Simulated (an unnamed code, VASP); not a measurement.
# LaCo2P2 in two plane-wave programs

One calculation is typed for both programs; each brings its own data sets and cutoff. How far apart do they land?

Method: plane waves, with VASP 6.6.1 beside it; single point at PBEsol, single point at LDA and single point at PBE, in the unnamed code.

**1. The structure**

The structure is tetragonal, space group I4/mmm (No. 139). Conventional cell: a = 3.800 Å, b = 3.800 Å, c = 11.014 Å, α = 90.00°, β = 90.00°, γ = 90.00°. Nearest to La lie 8 P at 3.15 Å and 8 Co at 3.35 Å. Nearest to Co lie 4 P at 2.20 Å and 4 Co at 2.69 Å and 4 La at 3.35 Å. Nearest to P lie 4 Co at 2.20 Å and 4 La at 3.15 Å. Farther neighbours are not listed.

Structure file:

```xyz
5
Lattice="-1.9002 1.9002 5.5071 1.9002 -1.9002 5.5071 1.9002 1.9002 -5.5071" Properties=species:S:1:pos:R:3 pbc="T T T"
La    0.0000    0.0000    0.0000
Co    1.9002    0.0000    2.7535
Co    0.0000    1.9002    2.7535
P     0.0000    0.0000    7.1553
P     0.0000    0.0000    3.8588
```

**2. VASP: single point, PBEsol**

With cell and atoms fixed, the geometry can't cause a difference; cores, projectors, grids and the points listed under the comparison can.

Lines of VASP's logs that name or quote its potential files are left out.

Input file INCAR:

```
SYSTEM = LaCo2P2
PREC = Accurate
ENCUT = 400
EDIFF = 1E-06
NELM = 150
ISMEAR = 1
SIGMA = 0.15
LREAL = .FALSE.
ALGO = Normal
GGA = PS
NBANDS = 28
ISPIN = 2
MAGMOM = 0 2 2 0 0
LMAXMIX = 6
AMIX = 0.2
BMIX = 1E-04
AMIX_MAG = 0.8
BMIX_MAG = 1E-04
LORBIT = 11
LWAVE = .FALSE.
LCHARG = .FALSE.
KPAR = 4
```

Input file POSCAR:

```
LaCo2P2
1.0
   -1.9001893235      1.9001893235      5.5070500327
    1.9001893235     -1.9001893235      5.5070500327
    1.9001893235      1.9001893235     -5.5070500327
La Co P
1 2 2
Direct
    0.0000000000      0.0000000000      0.0000000000
    0.2500000000      0.7500000000      0.5000000000
    0.7500000000      0.2500000000      0.5000000000
    0.6496509100      0.6496509100      0.0000000000
    0.3503490900      0.3503490900      0.0000000000
```

Input file KPOINTS:

```
Automatic mesh
0
Gamma
12 12 12
0 0 0
```

Potentials, in the order of the species: La, Co and P (PBE family, release 64).

Command:

```bash
$ mpirun -np 4 vasp_std
```

Numbers of over 12 decimals in the logs are rounded to 6 here.

The log of the run:

```text
[banner, memory and clock lines left out]
running    4 mpi-ranks, on    1 nodes
 distrk:  each k-point on    1 cores,    4 groups
 distr:  one band on    1 cores,    1 groups

 POSCAR found type information on POSCAR LaCoP
 POSCAR found :  3 types and       5 ions
|                                                                             |
|               ----> ADVICE to this user running VASP <----                  |
|                                                                             |
|     You enforced a specific xc type in the INCAR file but a different       |
|     [... a line on the potential file left out ...]
|     I HOPE YOU KNOW WHAT YOU ARE DOING!                                     |
|                                                                             |

 LDA part: xc-table for (Slater+PW92), standard interpolation
 POSCAR, INCAR and KPOINTS ok, starting setup
 FFT: planning ... GRIDC
 FFT: planning ... GRID_SOFT
 FFT: planning ... GRID
 WAVECAR not read
 entering main loop
       N       E                     dE             d eps       ncg     rms          rms(c)
DAV:   1     0.267522459694E+03    0.26752E+03   -0.12681E+04 18872   0.156E+03
DAV:   2     0.381334165929E+01   -0.26371E+03   -0.24634E+03 19632   0.301E+02
DAV:   3    -0.385816521906E+02   -0.42395E+02   -0.39978E+02 24716   0.130E+02
DAV:   4    -0.422228467040E+02   -0.36412E+01   -0.34847E+01 33448   0.397E+01
DAV:   5    -0.423923598696E+02   -0.16951E+00   -0.16708E+00 28528   0.762E+00    0.271E+01
DAV:   6    -0.470843251321E+02   -0.46920E+01   -0.16318E+02 32412   0.129E+02    0.287E+01
DAV:   7    -0.377838851444E+02    0.93004E+01   -0.34298E+01 28320   0.768E+01    0.101E+01
DAV:   8    -0.379031659767E+02   -0.11928E+00   -0.12154E+01 33164   0.212E+01    0.737E+00
DAV:   9    -0.377422844596E+02    0.16088E+00   -0.20922E+00 32184   0.132E+01    0.202E+00
DAV:  10    -0.377178247733E+02    0.24460E-01   -0.20028E-01 32612   0.356E+00    0.149E+00
DAV:  11    -0.377063429820E+02    0.11482E-01   -0.47313E-02 30988   0.164E+00    0.656E-01
DAV:  12    -0.377063644168E+02   -0.21435E-04   -0.71368E-03 33376   0.582E-01    0.351E-01
DAV:  13    -0.377065717352E+02   -0.20732E-03   -0.16357E-03 32060   0.299E-01    0.183E-01
DAV:  14    -0.377067279143E+02   -0.15618E-03   -0.69213E-04 31616   0.161E-01    0.846E-02
DAV:  15    -0.377068145822E+02   -0.86668E-04   -0.38979E-04 34520   0.132E-01    0.474E-02
DAV:  16    -0.377068607334E+02   -0.46151E-04   -0.16206E-04 33856   0.886E-02    0.309E-02
DAV:  17    -0.377068614818E+02   -0.74838E-06   -0.26188E-05 34248   0.402E-02    0.203E-02
DAV:  18    -0.377068676832E+02   -0.62015E-05   -0.47737E-05 29352   0.433E-02    0.983E-03
DAV:  19    -0.377068668336E+02    0.84964E-06   -0.54793E-06 28632   0.188E-02
   1 F= -.37706867E+02 E0= -.37707584E+02  d E =0.215127E-02  mag=     1.0017
```

Parts of OUTCAR (step 2):

```text
ion  position               nearest neighbor table
   1  0.000  0.000  0.000-   4 3.15   4 3.15   5 3.15   4 3.15   5 3.15   5 3.15   4 3.15   5 3.15
                             2 3.35   3 3.35   3 3.35   2 3.35   3 3.35   2 3.35   2 3.35   3 3.35
   2  0.250  0.750  0.500-   5 2.20   4 2.20   5 2.20   4 2.20   3 2.69   3 2.69   3 2.69   3 2.69
                             1 3.35   1 3.35   1 3.35   1 3.35
   3  0.750  0.250  0.500-   5 2.20   4 2.20   5 2.20   4 2.20   2 2.69   2 2.69   2 2.69   2 2.69
                             1 3.35   1 3.35   1 3.35   1 3.35
   4  0.650  0.650  0.000-   2 2.20   3 2.20   2 2.20   3 2.20   1 3.15   1 3.15   1 3.15   1 3.15

  LATTYP: Found a body centered tetragonal cell.
 ALAT       =     3.8003786470
 C/A-ratio  =     2.8981586017

 Subroutine GETGRP returns: Found 16 space group operations
 (whereof 16 operations were pure point group operations)

The static configuration has the point symmetry D_4h.

 Found    163 irreducible k-points:

   k-points           NKPTS =    163   k-points in BZ     NKDIM =    163   number of bands    NBANDS=     28

   dimension x,y,z NGX =    40 NGY =   40 NGZ =   40
   dimension x,y,z NGXF=    80 NGYF=   80 NGZF=   80

   ENCUT  =  400.0 eV  29.40 Ry    5.42 a.u.   9.99  9.99  9.99*2*pi/ulx,y,z

   NELECT =      39.0000    total number of electrons

 k-points in reciprocal lattice and weights: Automatic mesh
   0.00000000  0.00000000  0.00000000       0.001
   0.08333333  0.00000000 -0.00000000       0.005
   0.16666667  0.00000000  0.00000000       0.005
   0.25000000  0.00000000 -0.00000000       0.005
   0.33333333 -0.00000000  0.00000000       0.005
   0.41666667  0.00000000 -0.00000000       0.005
   0.50000000  0.00000000 -0.00000000       0.002
   0.08333333  0.08333333 -0.00000000       0.005
   0.16666667  0.08333333 -0.00000000       0.009
[...]
-0.41666667 -0.41666667  0.41666667       0.001
   0.50000000  0.50000000  0.50000000       0.001

 average (electrostatic) potential at core
       1 -93.6955       2 -78.4221       3 -78.4221       4 -78.7575       5 -78.7575

 E-fermi :   9.9801

 spin component 1
 k-point     1 :       0.0000    0.0000    0.0000
  band No.  band energies     occupation
    ...
     16       8.6239      1.00000
     17       8.8507      1.00000
     18       8.8507      1.00000
     19       9.2128      1.00000
     20       9.2342      1.00000
     21      11.5110     -0.00000
     22      11.5110     -0.00000
     23      11.9783     -0.00000
     24      12.1330     -0.00000
     25      12.4526     -0.00000
    ...

 k-point     2 :       0.0833    0.0000   -0.0000
  band No.  band energies     occupation
    ...
     16       8.5888      1.00000
     17       8.7611      1.00000
     18       8.8014      1.00000
     19       9.2967      1.00000
     20       9.3102      1.00000
     21      11.4023     -0.00000
     22      11.4142     -0.00000
     23      12.0442     -0.00000
     24      12.1436     -0.00000
     25      12.4478     -0.00000
    ...

 k-point     3 :       0.1667    0.0000    0.0000
  band No.  band energies     occupation
    ...
     16       8.4758      1.00000
     17       8.5753      1.00000
     18       8.6824      1.00000
     19       9.3889      1.00000
     20       9.5224      1.00007
     21      11.1295     -0.00000
     22      11.3243     -0.00000
     23      12.1474     -0.00000
     24      12.1650     -0.00000
     25      12.4349     -0.00000
    ...

 k-point     4 :       0.2500    0.0000   -0.0000
  band No.  band energies     occupation
    ...
     16       8.3366      1.00000
     17       8.3418      1.00000
     18       8.5902      1.00000
     19       9.3853      1.00000
     20       9.7884      1.03506
     21      10.8377     -0.00000
     22      11.5176     -0.00000
     23      11.9605     -0.00000
     24      12.2102     -0.00000
     25      12.4222     -0.00000
    ...

 k-point     5 :       0.3333   -0.0000    0.0000
  band No.  band energies     occupation
    ...
     15       8.0602      1.00000
     16       8.0720      1.00000
     17       8.2487      1.00000
     18       8.5221      1.00000
     19       9.4537      1.00000
     20       9.9970      0.40527
     21      10.7225     -0.00000
     22      11.4800     -0.00000
     23      11.8715     -0.00000
     24      12.2691     -0.00000
    ...

 k-point     6 :       0.4167    0.0000   -0.0000
  band No.  band energies     occupation
    ...
     15       7.7821      1.00000
     16       7.8743      1.00000
     17       8.1987      1.00000
     18       8.3872      1.00000
     19       9.7645      1.03036
     20      10.0127      0.32038
     21      10.8924     -0.00000
     22      10.9040     -0.00000
     23      12.1113     -0.00000
     24      12.3124     -0.00000
    ...

  Total       -2.2265715     -2.2265715     -1.2774517      0.0000000      0.0000000      0.0000000
  in kB      -44.8512410    -44.8512410    -25.7325201      0.0000000      0.0000000      0.0000000
  external PRESSURE =     -38.4783340 kB  Pullay stress =       0.0000000 kB

  energy-cutoff  :      400.00
  volume of cell :       79.54
      direct lattice vectors                 reciprocal lattice vectors
    -1.900189324  1.900189324  5.507050033     0.000000000  0.263131675  0.090792711
     1.900189324 -1.900189324  5.507050033     0.263131675  0.000000000  0.090792711
     1.900189324  1.900189324 -5.507050033     0.263131675  0.263131675  0.000000000

 POSITION                                       TOTAL-FORCE (eV/Angst)
 -----------------------------------------------------------------------------------
      0.00000      0.00000      0.00000         0.000000      0.000000      0.000000
      1.90019      0.00000      2.75353         0.000000      0.000000      0.000000
      0.00000      1.90019      2.75353         0.000000      0.000000     -0.000000
      0.00000      0.00000      7.15532         0.000000      0.000000     -0.327555
      0.00000      0.00000      3.85878        -0.000000     -0.000000      0.327555
 -----------------------------------------------------------------------------------
    total drift:                               -0.000000     -0.000000     -0.000000

  FREE ENERGIE OF THE ION-ELECTRON SYSTEM (eV)
  ---------------------------------------------------
  free  energy   TOTEN  =       -37.7068668336 eV

  energy  without entropy=      -37.7090181039  energy(sigma->0) =      -37.70758392

 total charge
# of ion       s       p       d       f       tot
--------------------------------------------------
    1        2.022   5.629   0.746   0.163   8.560
    2        0.461   0.607   7.505   0.000   8.574
    3        0.461   0.607   7.505   0.000   8.574
    4        1.021   1.464   0.000   0.000   2.485
    5        1.021   1.464   0.000   0.000   2.485
--------------------------------------------------
tot          4.987   9.772  15.756   0.163  30.677

 magnetization (x)
# of ion       s       p       d       f       tot
--------------------------------------------------
    1       -0.001   0.001   0.008  -0.001   0.007
    2        0.008  -0.000   0.483   0.000   0.490
    3        0.008  -0.000   0.483   0.000   0.490
    4        0.001   0.006   0.000   0.000   0.008
    5        0.001   0.006   0.000   0.000   0.008
--------------------------------------------------
tot          0.018   0.013   0.974  -0.001   1.003

[... 6 further parts left out ...]
```

The run ends at a pressure of -3.85 GPa, with forces up to 0.33 eV/Å.

(Part 1 of 3 ends here.)

[Lines on the potential files, build, host, timing and source positions are cut from VASP's logs without a mark.]

[Logs are printed without paths, hosts, clocks, repeated set-up lines and the standing remarks that a program may print on its own settings, such as how far it seeks lower states.]

[Hosts, paths, dates, database ids (printed as entryN), source tags and the programs' standing remarks are cut or masked in the printed files.]
